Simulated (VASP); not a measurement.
# ScHg (R3m) in VASP: single point with PBEsol

Aim: the single point of ScHg with PBEsol.

All numbers are computed with VASP 6.6.1; they aren't measurements. Logs are shortened: lines on timing, memory, paths and dates and some standing lists are left out, and cuts for length are marked.

## (1) The cell of the first run

It takes space group R3m (No. 160, trigonal). Conventional cell: a = 4.921 Å, b = 4.921 Å, c = 6.028 Å, α = 90.00°, β = 90.00°, γ = 120.00°. Sc (site symmetry 3m) has 1 Hg at 1.75 Å within 2.3 Å. Within 2.3 Å of Hg (site symmetry 3m) lie 1 Sc at 1.75 Å.

## (2) Single point, PBEsol (shortest bond scaled by 0.58)

File INCAR:

```
  PREC = Accurate
  ENCUT = 550
  EDIFF = 1E-6
  ISMEAR = -1
  SIGMA = 0.05
  LREAL = False
  LASPH = True
  NELM = 120
  ALGO = Normal
  ISIF = 2
  LWAVE = False
  LCHARG = True
  GGA = PS
  LELF = True
  LVHAR = True
  NBANDS = 22
  GGA_COMPAT = False
```

File KPOINTS:

```
Automatic mesh
0
Gamma
  9 9 9
```

File POSCAR:

```
ScHg
1.0
    3.4800000000      0.0000000000      0.0000000000
    0.0000000000      3.4800000000      0.0000000000
    0.0000000000      0.0000000000      3.4800000000
Sc Hg
1 1
Direct
    0.3950000000      0.3950000000      0.3950000000
    0.1050000000      0.1050000000      0.1050000000
```

Potentials or basis: VASP PAW PBE potentials, release 64 (Sc_sv, Hg_sv_GW).

The run is started by

```sh
$ cat potpaw_PBE.64/Sc_sv/POTCAR potpaw_PBE.64/Hg_sv_GW/POTCAR > POTCAR
$ mpirun -np 1 vasp_std > vasp.out
```

OUTCAR:

```text
PREC = Accurate
   ENCUT = 550
   EDIFF = 1E-6
   ISMEAR = -1
   LREAL = False
   LASPH = True
   NELM = 120
   ISIF = 2
   GGA = PS

 ion  position               nearest neighbor table
   1  0.395  0.395  0.395-   2 1.75   2 2.85   2 2.85   2 2.85
   2  0.105  0.105  0.105-   1 1.75   1 2.85   1 2.85   1 2.85

  LATTYP: Found a simple cubic cell.
 ALAT       =     3.4800000000

  Lattice vectors:

 A1 = (   3.4800000000,   0.0000000000,   0.0000000000)
 A2 = (   0.0000000000,   3.4800000000,   0.0000000000)
 A3 = (   0.0000000000,   0.0000000000,   3.4800000000)

Analysis of symmetry for initial positions (statically):
=====================================================================
 Subroutine PRICEL returns:
 Original cell was already a primitive cell.

 Routine SETGRP: Setting up the symmetry group for a
 simple cubic supercell.

 Subroutine GETGRP returns: Found  6 space group operations
 (whereof  6 operations were pure point group operations)
 out of a pool of 48 trial point group operations.

The static configuration has the point symmetry C_3v.

Analysis of symmetry for dynamics (positions and initial velocities):
=====================================================================
 Subroutine PRICEL returns:
 Original cell was already a primitive cell.

 Routine SETGRP: Setting up the symmetry group for a
 simple cubic supercell.

 Subroutine GETGRP returns: Found  6 space group operations
 (whereof  6 operations were pure point group operations)
 out of a pool of 48 trial point group operations.

The dynamic configuration has the point symmetry C_3v.

 Subroutine INISYM returns: Found  6 space group operations
 (whereof  6 operations are pure point group operations),
 and found     1 'primitive' translations

----------------------------------------------------------------------------------------

                                     Primitive cell

  volume of cell :      42.1442

  direct lattice vectors                    reciprocal lattice vectors
     3.480000000  0.000000000  0.000000000     0.287356322  0.000000000  0.000000000
     0.000000000  3.480000000  0.000000000     0.000000000  0.287356322  0.000000000
     0.000000000  0.000000000  3.480000000     0.000000000  0.000000000  0.287356322

  length of vectors
     3.480000000  3.480000000  3.480000000     0.287356322  0.287356322  0.287356322

  position of ions in fractional coordinates (direct lattice)
     0.395000000  0.395000000  0.395000000
     0.105000000  0.105000000  0.105000000

  ion indices of the primitive-cell ions
   primitive index   ion index
                 1           1
                 2           2

----------------------------------------------------------------------------------------

 KPOINTS: Automatic mesh

Automatic generation of k-mesh.
 Grid dimensions read from file:
 generate k-points for:    9    9    9

 Generating k-lattice:

  Cartesian coordinates                     Fractional coordinates (reciprocal lattice)
     0.031928480  0.000000000  0.000000000     0.111111111  0.000000000  0.000000000
     0.000000000  0.031928480  0.000000000     0.000000000  0.111111111  0.000000000
     0.000000000  0.000000000  0.031928480     0.000000000  0.000000000  0.111111111

  Length of vectors
     0.031928480  0.031928480  0.031928480

  Shift w.r.t. Gamma in fractional coordinates (k-lattice)
     0.000000000  0.000000000  0.000000000

 Subroutine IBZKPT returns following result:
 ===========================================

 Found     85 irreducible k-points:

 Following reciprocal coordinates:
            Coordinates               Weight
  0.000000  0.000000  0.000000      1.000000
  0.111111  0.000000  0.000000      6.000000
  0.222222  0.000000  0.000000      6.000000
  0.333333  0.000000  0.000000      6.000000
  0.444444  0.000000  0.000000      6.000000
  0.111111  0.111111  0.000000      6.000000
[... 16 lines left out ...]
 -0.333333  0.444444  0.000000     12.000000
  0.444444  0.444444  0.000000      6.000000
 [... further k-points ...]
   k-points           NKPTS =     85   k-points in BZ     NKDIM =     85   number of bands    NBANDS=     22
   number of dos      NEDOS =    301   number of ions     NIONS =      2
   total plane-waves  NPLWV =  21952
   dimension x,y,z NGX =    28 NGY =   28 NGZ =   28
   dimension x,y,z NGXF=    56 NGYF=   56 NGZF=   56
   ions per type =               1   1
   NGX,Y,Z   is equivalent  to a cutoff of  13.38, 13.38, 13.38 a.u.
   NGXF,Y,Z  is equivalent  to a cutoff of  26.75, 26.75, 26.75 a.u.
 SYSTEM =  unknown system
   PREC   = accura    normal or accurate (medium, high low for compatibility)
   ISTART =      0    job   : 0-new  1-cont  2-samecut
   ICHARG =      2    charge: 1-file 2-atom 10-const
   ISPIN  =      1    spin polarized calculation?
   LNONCOLLINEAR =      F non collinear calculations
   LSORBIT =      F    spin-orbit coupling
   LASPH  =      T    aspherical Exc in radial PAW
   ENCUT  =  550.0 eV  40.42 Ry    6.36 a.u.   6.65  6.65  6.65*2*pi/ulx,y,z
   NELM   =    120;   NELMIN=  2; NELMDL= -5     # of ELM steps
   EDIFF  = 0.1E-05   stopping-criterion for ELM
   LREAL  =      F    real-space projection
   EDIFFG = 0.1E-04   stopping-criterion for IOM
   NSW    =      0    number of steps for IOM
   IBRION =     -1    ionic relax: 0-MD 1-quasi-New 2-CG
   NFREE  =      0    steps in history (QN), initial steepest desc. (CG)
   ISIF   =      2    stress and relaxation
   ISYM   =      2    0-nonsym 1-usesym 2-fastsym
   POTIM  = 0.5000    time-step for ionic-motion
   TEBEG  =    0.0;   TEEND  =   0.0 temperature during run
   PSTRESS=    0.0 pullay stress
   NELECT =      31.0000    total number of electrons
   NUPDOWN=      -1.0000    fix difference up-down
   EMIN   =  10.00;   EMAX   =-10.00  energy-range for DOS
   EFERMI =   0.00;   METHOD = LEGACY
   ISMEAR =    -1;   SIGMA  =   0.05  broadening in eV -4-tet -1-fermi 0-gaus
   EFERMI_NEDOS =   21; number of points for ismear=-14 and -15
   IALGO  =     38    algorithm
   IMIX   =      4    mixing-type and parameters
     AMIX     =   0.40;   BMIX     =  1.00
     AMIX_MAG =   1.60;   BMIX_MAG =  1.00
  volume/ion in A,a.u.               =      21.07       142.20
  Fermi-wavevector in a.u.,A,eV,Ry     =   1.477802  2.792640 29.713733  2.183898
  Thomas-Fermi vector in A             =   2.592161
   LORBIT       =      0    0 simple, 1 ext, 2 COOP (PROOUT), +10 PAW based schemes
   GGA     = PS    functional components
   LHFCALC =     F    Hartree Fock is set to
   AEXX    =    0.0000 exact exchange contribution
   IVDW    =     0    specifies the selected vdW correction
   LEPSILON=     F    determine dielectric tensor
   LRPA    =     F    only Hartree local field effects (RPA)
 non-spin polarized calculation
  energy-cutoff  :      550.00
  volume of cell :       42.14
 maximum number of plane-waves:      1253
   NGX = 13   NGY = 13   NGZ = 13

 number of electron      31.0000006 magnetization

 Free energy of the ion-electron system (eV)
  ---------------------------------------------------
  ext. energy  EPLUGINS =         0.00000000
  ---------------------------------------------------
  free energy    TOTEN  =         1.80648220 eV

  energy without entropy =        1.81829816  energy(sigma->0) =        1.81239018

 E-fermi :   6.0213     XC(G=0): -11.1543

 val. band max:        5.9669650303   @ k =  -0.3333   0.4444   0.0000
 cond. band min:       6.0592219166   @ k =  -0.2222   0.3333   0.2222
 fundamental gap:      0.0922568864
 Fermi energy:         6.0213032204

 k-point     1 :       0.0000    0.0000    0.0000
  band No.  band energies     occupation
      1    -111.9450      2.00000
      2     -61.3117      2.00000
      3     -59.9219      2.00000
      4     -59.9219      2.00000
      5     -43.5205      2.00000
      6     -23.4379      2.00000
[... 14 lines left out ...]
     21      14.6796      0.00000
     22      14.6803      0.00000

 k-point     2 :       0.1111    0.0000    0.0000
  band No.  band energies     occupation
      1    -111.9449      2.00000
      2     -61.3120      2.00000
      3     -59.9225      2.00000
      4     -59.9219      2.00000
      5     -43.5192      2.00000
      6     -23.4410      2.00000
[... 14 lines left out ...]
     21      14.1317      0.00000
     22      14.6754      0.00000

 k-point     3 :       0.2222    0.0000    0.0000
  band No.  band energies     occupation
      1    -111.9449      2.00000
      2     -61.3128      2.00000
      3     -59.9238      2.00000
      4     -59.9218      2.00000
      5     -43.5159      2.00000
      6     -23.4491      2.00000
[... 14 lines left out ...]
     21      14.5798      0.00000
     22      14.6923      0.00000

 k-point     4 :       0.3333    0.0000    0.0000
  band No.  band energies     occupation
      1    -111.9448      2.00000
      2     -61.3135      2.00000
      3     -59.9252      2.00000
      4     -59.9216      2.00000
      5     -43.5122      2.00000
      6     -23.4587      2.00000
[... 14 lines left out ...]
     21      14.3438      0.00000
     22      15.1103      0.00000

 k-point     5 :       0.4444    0.0000    0.0000
  band No.  band energies     occupation
      1    -111.9448      2.00000
      2     -61.3141      2.00000
      3     -59.9262      2.00000
      4     -59.9215      2.00000
      5     -43.5097      2.00000
      6     -23.4652      2.00000
[... 14 lines left out ...]
     21      14.1328      0.00000
     22      15.1075      0.00000

 k-point     6 :       0.1111    0.1111    0.0000
  band No.  band energies     occupation
      1    -111.9449      2.00000
      2     -61.3123      2.00000
      3     -59.9226      2.00000
      4     -59.9221      2.00000
      5     -43.5178      2.00000
      6     -23.4453      2.00000
[... 14 lines left out ...]
     21      13.2986      0.00000
     22      14.6063      0.00000

 k-point     7 :      -0.1111    0.1111    0.0000
  band No.  band energies     occupation
      1    -111.9449      2.00000
      2     -61.3122      2.00000
      3     -59.9228      2.00000
      4     -59.9221      2.00000
      5     -43.5180      2.00000
      6     -23.4425      2.00000
[... 324 lines left out ...]
      6     -23.4736      2.00000
[... 14 lines left out ...]
     21      10.7713      0.00000
     22      13.7030      0.00000

 k-point    21 :      -0.3333    0.3333    0.0000
  band No.  band energies     occupation
      1    -111.9447      2.00000
      2     -61.3152      2.00000
      3     -59.9267      2.00000
      4     -59.9231      2.00000
      5     -43.5050      2.00000
      6     -23.4684      2.00000
[... 14 lines left out ...]
     21      11.0663      0.00000
     22      13.7351      0.00000

 k-point    22 :       0.4444    0.3333    0.0000
  band No.  band energies     occupation
      1    -111.9447      2.00000
      2     -61.3157      2.00000
      3     -59.9274      2.00000
      4     -59.9232      2.00000
      5     -43.5026      2.00000
      6     -23.4760      2.00000
[... 14 lines left out ...]
     21      11.1554      0.00000
     22      12.6342      0.00000

 k-point    23 :      -0.3333    0.4444    0.0000
  band No.  band energies     occupation
      1    -111.9447      2.00000
      2     -61.3157      2.00000
      3     -59.9274      2.00000
      4     -59.9232      2.00000
      5     -43.5028      2.00000
      6     -23.4739      2.00000
[... 14 lines left out ...]
     21      11.3215      0.00000
     22      12.5390      0.00000

 k-point    24 :       0.4444    0.4444    0.0000
  band No.  band energies     occupation
      1    -111.9447      2.00000
      2     -61.3162      2.00000
      3     -59.9280      2.00000
      4     -59.9234      2.00000
      5     -43.5006      2.00000
      6     -23.4786      2.00000
[... 14 lines left out ...]
     21      10.8428      0.00000
     22      11.6818      0.00000

 [... further k-points ...]

------------------------ aborting loop because EDIFF is reached ----------------------------------------

  FORCE on cell =-STRESS in cart. coord.  units (eV):
  Direction    XX          YY          ZZ          XY          YZ          ZX
  --------------------------------------------------------------------------------------
  -------------------------------------------------------------------------------------
  Total       21.7096428     21.7096428     21.7096428     20.7334828     20.7334828     20.7334828
  in kB      825.3260045    825.3260045    825.3260045    788.2157535    788.2157535    788.2157535
  external PRESSURE =     825.3260045 kB  Pullay stress =       0.0000000 kB

 VOLUME and BASIS-vectors are now :
 -----------------------------------------------------------------------------
  energy-cutoff  :      550.00
  volume of cell :       42.14
      direct lattice vectors                 reciprocal lattice vectors
     3.480000000  0.000000000  0.000000000     0.287356322  0.000000000  0.000000000
     0.000000000  3.480000000  0.000000000     0.000000000  0.287356322  0.000000000
     0.000000000  0.000000000  3.480000000     0.000000000  0.000000000  0.287356322

 POSITION                                       TOTAL-FORCE (eV/Angst)
 -----------------------------------------------------------------------------------
      1.37460      1.37460      1.37460        21.302142     21.302142     21.302142
      0.36540      0.36540      0.36540       -21.302142    -21.302142    -21.302142
 -----------------------------------------------------------------------------------
    total drift:                                0.001546      0.001546      0.001544

  FREE ENERGIE OF THE ION-ELECTRON SYSTEM (eV)
  ---------------------------------------------------
  free  energy   TOTEN  =         1.8064821959 eV

  energy  without entropy=        1.8182981553  energy(sigma->0) =        1.81239018
```

Run time: 44 s. Hardware: 1 thread of AMD EPYC 9R45 (Zen 5), shared host; peak memory 0.22 GiB.

Results:

```
Free energy            : 1.8065 eV
Pressure               : 82.5 GPa
Largest force          : 36.896 eV/Å
Band gap on the k mesh : zero (an odd number of electrons rules out a gap without spin polarisation)
```

Forces in eV/Å, atoms in the order of the input:
```
Sc   21.302  21.302  21.302
Hg  -21.302 -21.302 -21.302
```

Stress tensor (GPa, compression positive):
```
82.53 78.82 78.82
78.82 82.53 78.82
78.82 78.82 82.53
```

Levels at points of the mesh, in eV from the Fermi level:
| k point | band 14 | band 15 | band 16 | band 17 | band 18 | band 19 |
| --- | --- | --- | --- | --- | --- | --- |
| (0.00, 0.00, 0.00) | -7.47 | -0.24 | -0.24 | 3.03 | 3.03 | 3.96 |

Caveat: the cell differs from its parent crystal (shortest bond scaled by 0.58); atoms lie so close that the PAW spheres overlap strongly, which falsifies energies and pressures; the cell stands under pressure; the PAW data sets were made with another functional, which shifts forces and pressure a little; spin-orbit coupling is left out, which moves the levels of the heavy elements.

The gap in the log of VASP goes by the Fermi energy; the results here count the filled bands.